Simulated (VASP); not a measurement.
# MnAs: structure and properties in VASP, part 11 of 13

Aim: relax MnAs with LDA + U, compute its properties on that cell and hold them against experiment. The start is a computed cell from the Materials Project.

VASP 6.6.1, plane waves and PAW; the level of theory is named at each step.

Still holding for the runs below: The magnetic order is the lowest of the few collinear ones that converged above; longer or canted patterns were not tried.

So far. Step 11 (Bands along the symmetry lines (LDA + U)): There is no gap at this level. Step 12 (Total and projected DOS (LDA + U)): The finer mesh and the other smearing move the Fermi level by -0.02 eV from the 8×8×5 run, a small shift, which tests the Fermi level alone. Of the states within 0.3 eV of the Fermi level, the largest shares in the PAW spheres are As p 31 %, Mn d 19 % and Mn p 5 %. The rest lies in smaller channels or between the spheres.

## Step 13: Vibrations at Γ (LDA + U)

Level of this step: LDA, DFT+U (Mn d 5 eV), spin-polarised from a ferromagnetic start; plane waves and PAW (Mn_pv, As) (VASP).

Zone-centre modes test whether the atoms sit at a minimum within this cell. IBRION = 6 takes the force constants from differences of forces between displaced cells, so the forces must be tight.

INCAR

```
SYSTEM = MnAs
PREC = Accurate
ENCUT = 400
EDIFF = 1E-08
NELM = 100
ISMEAR = 1
SIGMA = 0.2
LREAL = .FALSE.
ALGO = Normal
GGA = CA
NBANDS = 31
ISPIN = 2
MAGMOM = 4.215 4.215 -0.221 -0.221
LDAU = .TRUE.
LDAUTYPE = 2
LDAUL = 2 -1
LDAUU = 5 0
LDAUJ = 0 0
LDAUPRINT = 1
LASPH = .TRUE.
LMAXMIX = 4
LORBIT = 11
LWAVE = .FALSE.
LCHARG = .FALSE.
KPAR = 8
IBRION = 6
NFREE = 2
POTIM = 0.015
ISIF = 2
NSW = 1
```

POSCAR

```
MnAs
1.0
    3.7567853889      0.0000000000      0.0000000000
   -1.8783926944      3.2534715833      0.0000000000
    0.0000000000      0.0000000000      5.8820336236
Mn As
2 2
Direct
    0.0000000000      0.0000000000      0.0000000000
    0.0000000000      0.0000000000      0.5000000000
    0.6666666700      0.3333333300      0.7500000000
    0.3333333300      0.6666666700      0.2500000000
```

KPOINTS

```
Automatic mesh
0
Gamma
12 12 7
0 0 0
```

The projector-augmented-wave data sets are Mn_pv and As (LDA family, release 64).

Launch:

```sh
mpirun -np 8 vasp_std
```

Log:

```text
[... set-up lines as in an earlier step ...]
 entering main loop
       N       E                     dE             d eps       ncg     rms          rms(c)
DAV:   1     0.306531042654E+03    0.30653E+03   -0.16770E+04 10328   0.101E+03
DAV:   2    -0.797595939727E+01   -0.31451E+03   -0.29903E+03  9690   0.321E+02
DAV:   3    -0.248909403496E+02   -0.16915E+02   -0.16651E+02 11205   0.838E+01
DAV:   4    -0.251504941698E+02   -0.25955E+00   -0.25913E+00 10068   0.103E+01
DAV:   5    -0.251539976436E+02   -0.35035E-02   -0.35034E-02 11115   0.129E+00    0.150E+01
DAV:   6    -0.254280353768E+02   -0.27404E+00   -0.17369E+01 10124   0.464E+01    0.197E+01
DAV:   7    -0.253736868998E+02    0.54348E-01   -0.28578E+00 10047   0.176E+01    0.780E+00
DAV:   8    -0.253499293672E+02    0.23758E-01   -0.27621E-01 11067   0.509E+00    0.417E+00
DAV:   9    -0.253328417499E+02    0.17088E-01   -0.54230E-02 11129   0.200E+00    0.100E+00
DAV:  10    -0.253370225555E+02   -0.41808E-02   -0.14049E-02 11013   0.128E+00    0.260E-01
DAV:  11    -0.253373870164E+02   -0.36446E-03   -0.13009E-03 10390   0.247E-01    0.123E-01
DAV:  12    -0.253374079703E+02   -0.20954E-04   -0.65729E-05 10680   0.725E-02    0.539E-02
DAV:  13    -0.253374281575E+02   -0.20187E-04   -0.62880E-05 10794   0.358E-02    0.234E-02
DAV:  14    -0.253374297651E+02   -0.16076E-05   -0.43268E-06 10488   0.147E-02    0.912E-03
DAV:  15    -0.253374290517E+02    0.71338E-06   -0.19027E-06 10432   0.779E-03    0.593E-03
DAV:  16    -0.253374292917E+02   -0.24000E-06   -0.18104E-07 11596   0.346E-03    0.995E-04
DAV:  17    -0.253374292978E+02   -0.60991E-08   -0.19994E-08  8273   0.945E-04
   1 F= -.25337429E+02 E0= -.25337229E+02  d E =-.602102E-03  mag=     8.0593
 Found     4 degrees of freedom:
 Finite differences POTIM= 0.01500 DOF=   4
 bond charge predicted
       N       E                     dE             d eps       ncg     rms          rms(c)
DAV:   1    -0.253129887942E+02    0.24440E-01   -0.11943E+00 51556   0.254E+01    0.943E-01
DAV:   2    -0.253358746544E+02   -0.22886E-01   -0.18015E-01 36494   0.275E+00    0.401E-01
DAV:   3    -0.253368811537E+02   -0.10065E-02   -0.37833E-03 40920   0.581E-01    0.978E-02
DAV:   4    -0.253368735607E+02    0.75930E-05   -0.17729E-04 40866   0.104E-01    0.587E-02
DAV:   5    -0.253368516657E+02    0.21895E-04   -0.15640E-05 56569   0.930E-02    0.265E-02
DAV:   6    -0.253368503863E+02    0.12794E-05   -0.88023E-06 51372   0.360E-02    0.631E-03
DAV:   7    -0.253368504730E+02   -0.86654E-07   -0.13780E-06 36588   0.135E-02    0.272E-03
DAV:   8    -0.253368504530E+02    0.19952E-07   -0.71429E-08 40421   0.300E-03    0.856E-04
DAV:   9    -0.253368504568E+02   -0.37171E-08   -0.10882E-08 20708   0.102E-03
   2 F= -.25336850E+02 E0= -.25336651E+02  d E =-.599724E-03  mag=     8.0593
[...]
3 F= -.25336850E+02 E0= -.25336651E+02  d E =-.599732E-03  mag=     8.0593
[...]
4 F= -.25336423E+02 E0= -.25336224E+02  d E =-.599850E-03  mag=     8.0593
[...]
5 F= -.25336423E+02 E0= -.25336224E+02  d E =-.599853E-03  mag=     8.0593
[...]
6 F= -.25336816E+02 E0= -.25336622E+02  d E =-.581598E-03  mag=     8.0593
[...]
7 F= -.25336816E+02 E0= -.25336622E+02  d E =-.581598E-03  mag=     8.0593
[...]
8 F= -.25336852E+02 E0= -.25336656E+02  d E =-.589536E-03  mag=     8.0594
 Finite differences progress:
  Degree of freedom:   4/  4
  Displacement:        1/  2
  Total:               7/  8
 bond charge predicted
       N       E                     dE             d eps       ncg     rms          rms(c)
DAV:   1    -0.253360660179E+02    0.78635E-03   -0.28836E-01 15876   0.187E+00    0.226E-01
DAV:   2    -0.253369503060E+02   -0.88429E-03   -0.13091E-02 15507   0.106E+00    0.212E-01
DAV:   3    -0.253368774992E+02    0.72807E-04   -0.78486E-04 15821   0.416E-01    0.970E-02
DAV:   4    -0.253368607315E+02    0.16768E-04   -0.99322E-05 15575   0.685E-02    0.366E-02
DAV:   5    -0.253368524421E+02    0.82895E-05   -0.21138E-05 16582   0.850E-02    0.122E-02
DAV:   6    -0.253368524450E+02   -0.29222E-08   -0.59878E-06 15490   0.305E-02    0.978E-03
DAV:   7    -0.253368523156E+02    0.12936E-06   -0.13070E-06 16398   0.131E-02    0.270E-03
DAV:   8    -0.253368523602E+02   -0.44564E-07   -0.15778E-07 15407   0.341E-03    0.105E-03
DAV:   9    -0.253368523572E+02    0.29868E-08   -0.19333E-08 11158   0.943E-04
   9 F= -.25336852E+02 E0= -.25336656E+02  d E =-.589533E-03  mag=     8.0594
 Finite differences progress:
  Degree of freedom:   4/  4
  Displacement:        2/  2
  Total:               8/  8
```

Run time: 11 min. Hardware: 8 MPI ranks of Intel Xeon Platinum 8375C at 2.90GHz (Ice Lake), shared host; peak memory 8.5 GiB.

Parts of OUTCAR (step 13):

```text
   k-points           NKPTS =     76   k-points in BZ     NKDIM =     76   number of bands    NBANDS=     31

   NELECT =      36.0000    total number of electrons

atom =   1  type =  1  l = 2

 onsite density matrix

spin component  1

  0.9154  0.0000 -0.0000  0.0161 -0.0000
  0.0000  0.9020 -0.0000  0.0000  0.0161
 -0.0000 -0.0000  0.9261 -0.0000 -0.0000
  0.0161  0.0000 -0.0000  0.9020  0.0000
 -0.0000  0.0161 -0.0000  0.0000  0.9154

spin component  2

  0.0681  0.0000 -0.0000 -0.0573  0.0000
  0.0000  0.1073  0.0000  0.0000 -0.0573
 -0.0000  0.0000  0.0466  0.0000 -0.0000
 -0.0573  0.0000  0.0000  0.1073 -0.0000
  0.0000 -0.0573 -0.0000 -0.0000  0.0681

 occupancies and eigenvectors

  o =  0.0272  v =  0.0000  0.0000  0.0000  0.0000  0.0000 -0.1792  0.5673  0.0000 -0.1281  0.7935      0.0000  0.0000  0.0000  0.0000  0.0000  0.0000  0.0000  0.0000  0.0000  0.0000
  o =  0.0272  v =  0.0000  0.0000  0.0000  0.0000  0.0000 -0.7935 -0.1281 -0.0000 -0.5673 -0.1792      0.0000  0.0000  0.0000  0.0000  0.0000  0.0000  0.0000  0.0000  0.0000  0.0000
  o =  0.0466  v =  0.0000  0.0000  0.0000  0.0000  0.0000  0.0000  0.0000 -1.0000  0.0000  0.0000      0.0000  0.0000  0.0000  0.0000  0.0000  0.0000  0.0000  0.0000  0.0000  0.0000
  o =  0.1482  v =  0.0000  0.0000  0.0000  0.0000  0.0000  0.2985  0.6982  0.0000 -0.4175 -0.4992      0.0000  0.0000  0.0000  0.0000  0.0000  0.0000  0.0000  0.0000  0.0000  0.0000
  o =  0.1482  v =  0.0000  0.0000  0.0000  0.0000  0.0000 -0.4992  0.4175  0.0000  0.6982 -0.2985      0.0000  0.0000  0.0000  0.0000  0.0000  0.0000  0.0000  0.0000  0.0000  0.0000
  o =  0.8913  v = -0.1888 -0.7822  0.0000  0.2828  0.5221  0.0000  0.0000  0.0000  0.0000  0.0000      0.0000  0.0000  0.0000  0.0000  0.0000  0.0000  0.0000  0.0000  0.0000  0.0000
  o =  0.8913  v = -0.5221  0.2828 -0.0000  0.7822 -0.1888  0.0000  0.0000  0.0000  0.0000  0.0000      0.0000  0.0000  0.0000  0.0000  0.0000  0.0000  0.0000  0.0000  0.0000  0.0000
  o =  0.9261  v =  0.3046 -0.5166 -0.0000  0.2034 -0.7739  0.0000  0.0000  0.0000  0.0000  0.0000      0.0000  0.0000  0.0000  0.0000  0.0000  0.0000  0.0000  0.0000  0.0000  0.0000
  o =  0.9261  v =  0.7739  0.2034  0.0000  0.5166  0.3046  0.0000  0.0000  0.0000  0.0000  0.0000      0.0000  0.0000  0.0000  0.0000  0.0000  0.0000  0.0000  0.0000  0.0000  0.0000
  o =  0.9261  v = -0.0000 -0.0000  1.0000 -0.0000 -0.0000  0.0000  0.0000  0.0000  0.0000  0.0000      0.0000  0.0000  0.0000  0.0000  0.0000  0.0000  0.0000  0.0000  0.0000  0.0000

atom =   2  type =  1  l = 2

 onsite density matrix

spin component  1

  0.9144 -0.0000 -0.0000 -0.0170 -0.0000
 -0.0000  0.9006  0.0000  0.0000 -0.0170
 -0.0000  0.0000  0.9257  0.0000 -0.0000
 -0.0170  0.0000  0.0000  0.9006 -0.0000
 -0.0000 -0.0170 -0.0000 -0.0000  0.9144

spin component  2

  0.0699 -0.0000 -0.0000  0.0587  0.0000
 -0.0000  0.1095 -0.0000  0.0000  0.0587
 -0.0000 -0.0000  0.0468 -0.0000 -0.0000
  0.0587  0.0000 -0.0000  0.1095  0.0000
  0.0000  0.0587 -0.0000  0.0000  0.0699

 occupancies and eigenvectors

  o =  0.0278  v =  0.0000  0.0000  0.0000  0.0000  0.0000 -0.1882 -0.5675  0.0000  0.1352  0.7901      0.0000  0.0000  0.0000  0.0000  0.0000  0.0000  0.0000  0.0000  0.0000  0.0000
  o =  0.0278  v =  0.0000  0.0000  0.0000  0.0000  0.0000 -0.7901  0.1352 -0.0000  0.5675 -0.1882      0.0000  0.0000  0.0000  0.0000  0.0000  0.0000  0.0000  0.0000  0.0000  0.0000
  o =  0.0468  v =  0.0000  0.0000  0.0000  0.0000  0.0000  0.0000 -0.0000 -1.0000 -0.0000  0.0000      0.0000  0.0000  0.0000  0.0000  0.0000  0.0000  0.0000  0.0000  0.0000  0.0000
  o =  0.1516  v =  0.0000  0.0000  0.0000  0.0000  0.0000  0.2983 -0.6980  0.0000  0.4153 -0.5013      0.0000  0.0000  0.0000  0.0000  0.0000  0.0000  0.0000  0.0000  0.0000  0.0000
  o =  0.1516  v =  0.0000  0.0000  0.0000  0.0000  0.0000 -0.5013 -0.4153  0.0000 -0.6980 -0.2983      0.0000  0.0000  0.0000  0.0000  0.0000  0.0000  0.0000  0.0000  0.0000  0.0000
[...]
-0.000000  2.168981  1.470508     0.000000    0.000000   -0.460169

   5 f  =    4.523776 THz    28.423723 2PiTHz  150.896925 cm-1    18.708826 meV
             X         Y         Z           dx          dy          dz
      0.000000  0.000000  0.000000    -0.657886   -0.259202    0.000000
      0.000000  0.000000  2.941017     0.657886    0.259202   -0.000000
      1.878393  1.084491  4.411525     0.000000   -0.000000    0.000000
     -0.000000  2.168981  1.470508    -0.000000    0.000000   -0.000000

   6 f  =    4.523776 THz    28.423723 2PiTHz  150.896925 cm-1    18.708826 meV
             X         Y         Z           dx          dy          dz
      0.000000  0.000000  0.000000    -0.259202    0.657886   -0.000000
      0.000000  0.000000  2.941017     0.259202   -0.657886    0.000000
      1.878393  1.084491  4.411525    -0.000000   -0.000000   -0.000000
     -0.000000  2.168981  1.470508     0.000000   -0.000000    0.000000

   7 f  =    4.134173 THz    25.975777 2PiTHz  137.901179 cm-1    17.097559 meV
             X         Y         Z           dx          dy          dz
      0.000000  0.000000  0.000000    -0.000000   -0.000000    0.000000
      0.000000  0.000000  2.941017     0.000000    0.000000   -0.000000
      1.878393  1.084491  4.411525    -0.657886   -0.259203    0.000000
     -0.000000  2.168981  1.470508     0.657886    0.259203   -0.000000

   8 f  =    4.134173 THz    25.975777 2PiTHz  137.901179 cm-1    17.097559 meV
             X         Y         Z           dx          dy          dz
      0.000000  0.000000  0.000000    -0.000000   -0.000000   -0.000000
      0.000000  0.000000  2.941017     0.000000    0.000000    0.000000
      1.878393  1.084491  4.411525    -0.259203    0.657886   -0.000000
     -0.000000  2.168981  1.470508     0.259203   -0.657886    0.000000

   9 f  =    4.132571 THz    25.965709 2PiTHz  137.847728 cm-1    17.090932 meV
             X         Y         Z           dx          dy          dz
      0.000000  0.000000  0.000000    -0.000000   -0.000000    0.000000
      0.000000  0.000000  2.941017    -0.000000   -0.000000    0.000000
      1.878393  1.084491  4.411525    -0.000000   -0.000000   -0.707107
     -0.000000  2.168981  1.470508     0.000000    0.000000    0.707107

  10 f/i=    0.002451 THz     0.015397 2PiTHz    0.081742 cm-1     0.010135 meV
             X         Y         Z           dx          dy          dz
      0.000000  0.000000  0.000000    -0.028884    0.458814   -0.000000
      0.000000  0.000000  2.941017    -0.028884    0.458814   -0.000000
      1.878393  1.084491  4.411525    -0.033757    0.536205   -0.000000
     -0.000000  2.168981  1.470508    -0.033757    0.536205   -0.000000

  11 f/i=    0.002451 THz     0.015397 2PiTHz    0.081742 cm-1     0.010135 meV
             X         Y         Z           dx          dy          dz
      0.000000  0.000000  0.000000     0.458814    0.028884    0.000000
      0.000000  0.000000  2.941017     0.458814    0.028884    0.000000
      1.878393  1.084491  4.411525     0.536205    0.033757    0.000000
     -0.000000  2.168981  1.470508     0.536205    0.033757    0.000000

  12 f/i=    0.002861 THz     0.017974 2PiTHz    0.095421 cm-1     0.011831 meV
             X         Y         Z           dx          dy          dz
      0.000000  0.000000  0.000000     0.000000   -0.000000   -0.460169
      0.000000  0.000000  2.941017     0.000000   -0.000000   -0.460169
      1.878393  1.084491  4.411525     0.000000   -0.000000   -0.536884
     -0.000000  2.168981  1.470508     0.000000   -0.000000   -0.536884

 ELASTIC MODULI CONTR FROM IONIC RELAXATION (kBar)
 Direction    XX          YY          ZZ          XY          YZ          ZX
 --------------------------------------------------------------------------------
 XX        -102.9154    102.9154      0.0000     -0.0000      0.0000      0.0000
 YY         102.9154   -102.9154     -0.0000     -0.0000      0.0000      0.0000
 ZZ           0.0000     -0.0000     -0.0000     -0.0000      0.0000      0.0000
 XY          -0.0000     -0.0000     -0.0000   -102.9154      0.0000      0.0000
 YZ           0.0000      0.0000      0.0000      0.0000      0.0000      0.0000
 ZX           0.0000      0.0000      0.0000      0.0000      0.0000      0.0000
 --------------------------------------------------------------------------------

 magnetization (x)
# of ion       s       p       d       tot
------------------------------------------
    1        0.038   0.024   4.148   4.210
    2        0.038   0.024   4.148   4.210
    3        0.017  -0.240   0.009  -0.214
    4        0.017  -0.240   0.009  -0.214
--------------------------------------------------
tot          0.109  -0.431   8.314   7.992

[... 8 parts as in an earlier step ...]

[... 13 further parts left out ...]
[key lines of the parts left out:]
E-fermi :   6.3159
```

The last energy, forces, stress and levels in OUTCAR belong to the last displaced cell, not to the cell of POSCAR. A U on the itinerant d states of such a compound is hard to justify; it moves the bands at the Fermi level.

This step gave:

* bands: 31
* pressure of the cell: -0.05834 GPa
* largest force of the cell: 0 eV/Å

Modes at Γ, with each element's share of the kinetic energy:

```csv
mode,frequency (cm⁻¹),symmetry,Mn %,As %
1,-0.1,acoustic,42,58
2,-0.1,acoustic,42,58
3,-0.1,acoustic,42,58
4,137.8,Bg,0,100
5,137.9,E2g,0,100
6,137.9,E2g,0,100
7,150.9,E2u,100,0
8,150.9,E2u,100,0
9,207.4,A2u,58,42
10,220.5,E1u,58,42
11,220.5,E1u,58,42
12,253.0,Bu,100,0
```

Displacements in mode 4 (137.8 cm⁻¹), the largest set to 1:
```
Mn1  0.00  0.00  0.00
Mn2  0.00  0.00  0.00
As3  0.00  0.00 -1.00
As4  0.00  0.00  1.00
```

Displacements in mode 9 (207.4 cm⁻¹), the largest set to 1:
```
Mn1  0.00  0.00  1.00
Mn2  0.00  0.00  1.00
As3  0.00  0.00 -0.73
As4  0.00  0.00 -0.73
```

The three acoustic modes lie within 0.1 cm⁻¹ of zero, and all others are real. By the characters of their eigenvectors the optical modes sort into (cm⁻¹) Raman active: E2g 138; infrared active: A2u 207, E1u 221; silent: Bg 138, E2u 151, Bu 253. B labels carry no number here, since it depends on the setting of the axes. With a centre of inversion no mode is active in both.

[end of part 11 of 13]

[Lines on the potential files, build, host, timing and source positions are cut from VASP's logs without a mark.]

[Logs are printed without paths, hosts, clocks, repeated set-up lines and the standing remarks that a program may print on its own settings, such as how far it seeks lower states.]

[Hosts, paths, dates, database ids (printed as entryN), source tags and the programs' standing remarks are cut or masked in the printed files.]

[A measured line is paired with the nearest computed mode of its activity, which favours agreement.]

[In band tables of VASP the shares of atoms and orbitals are scaled to a sum of 1 inside the atoms' spheres.]
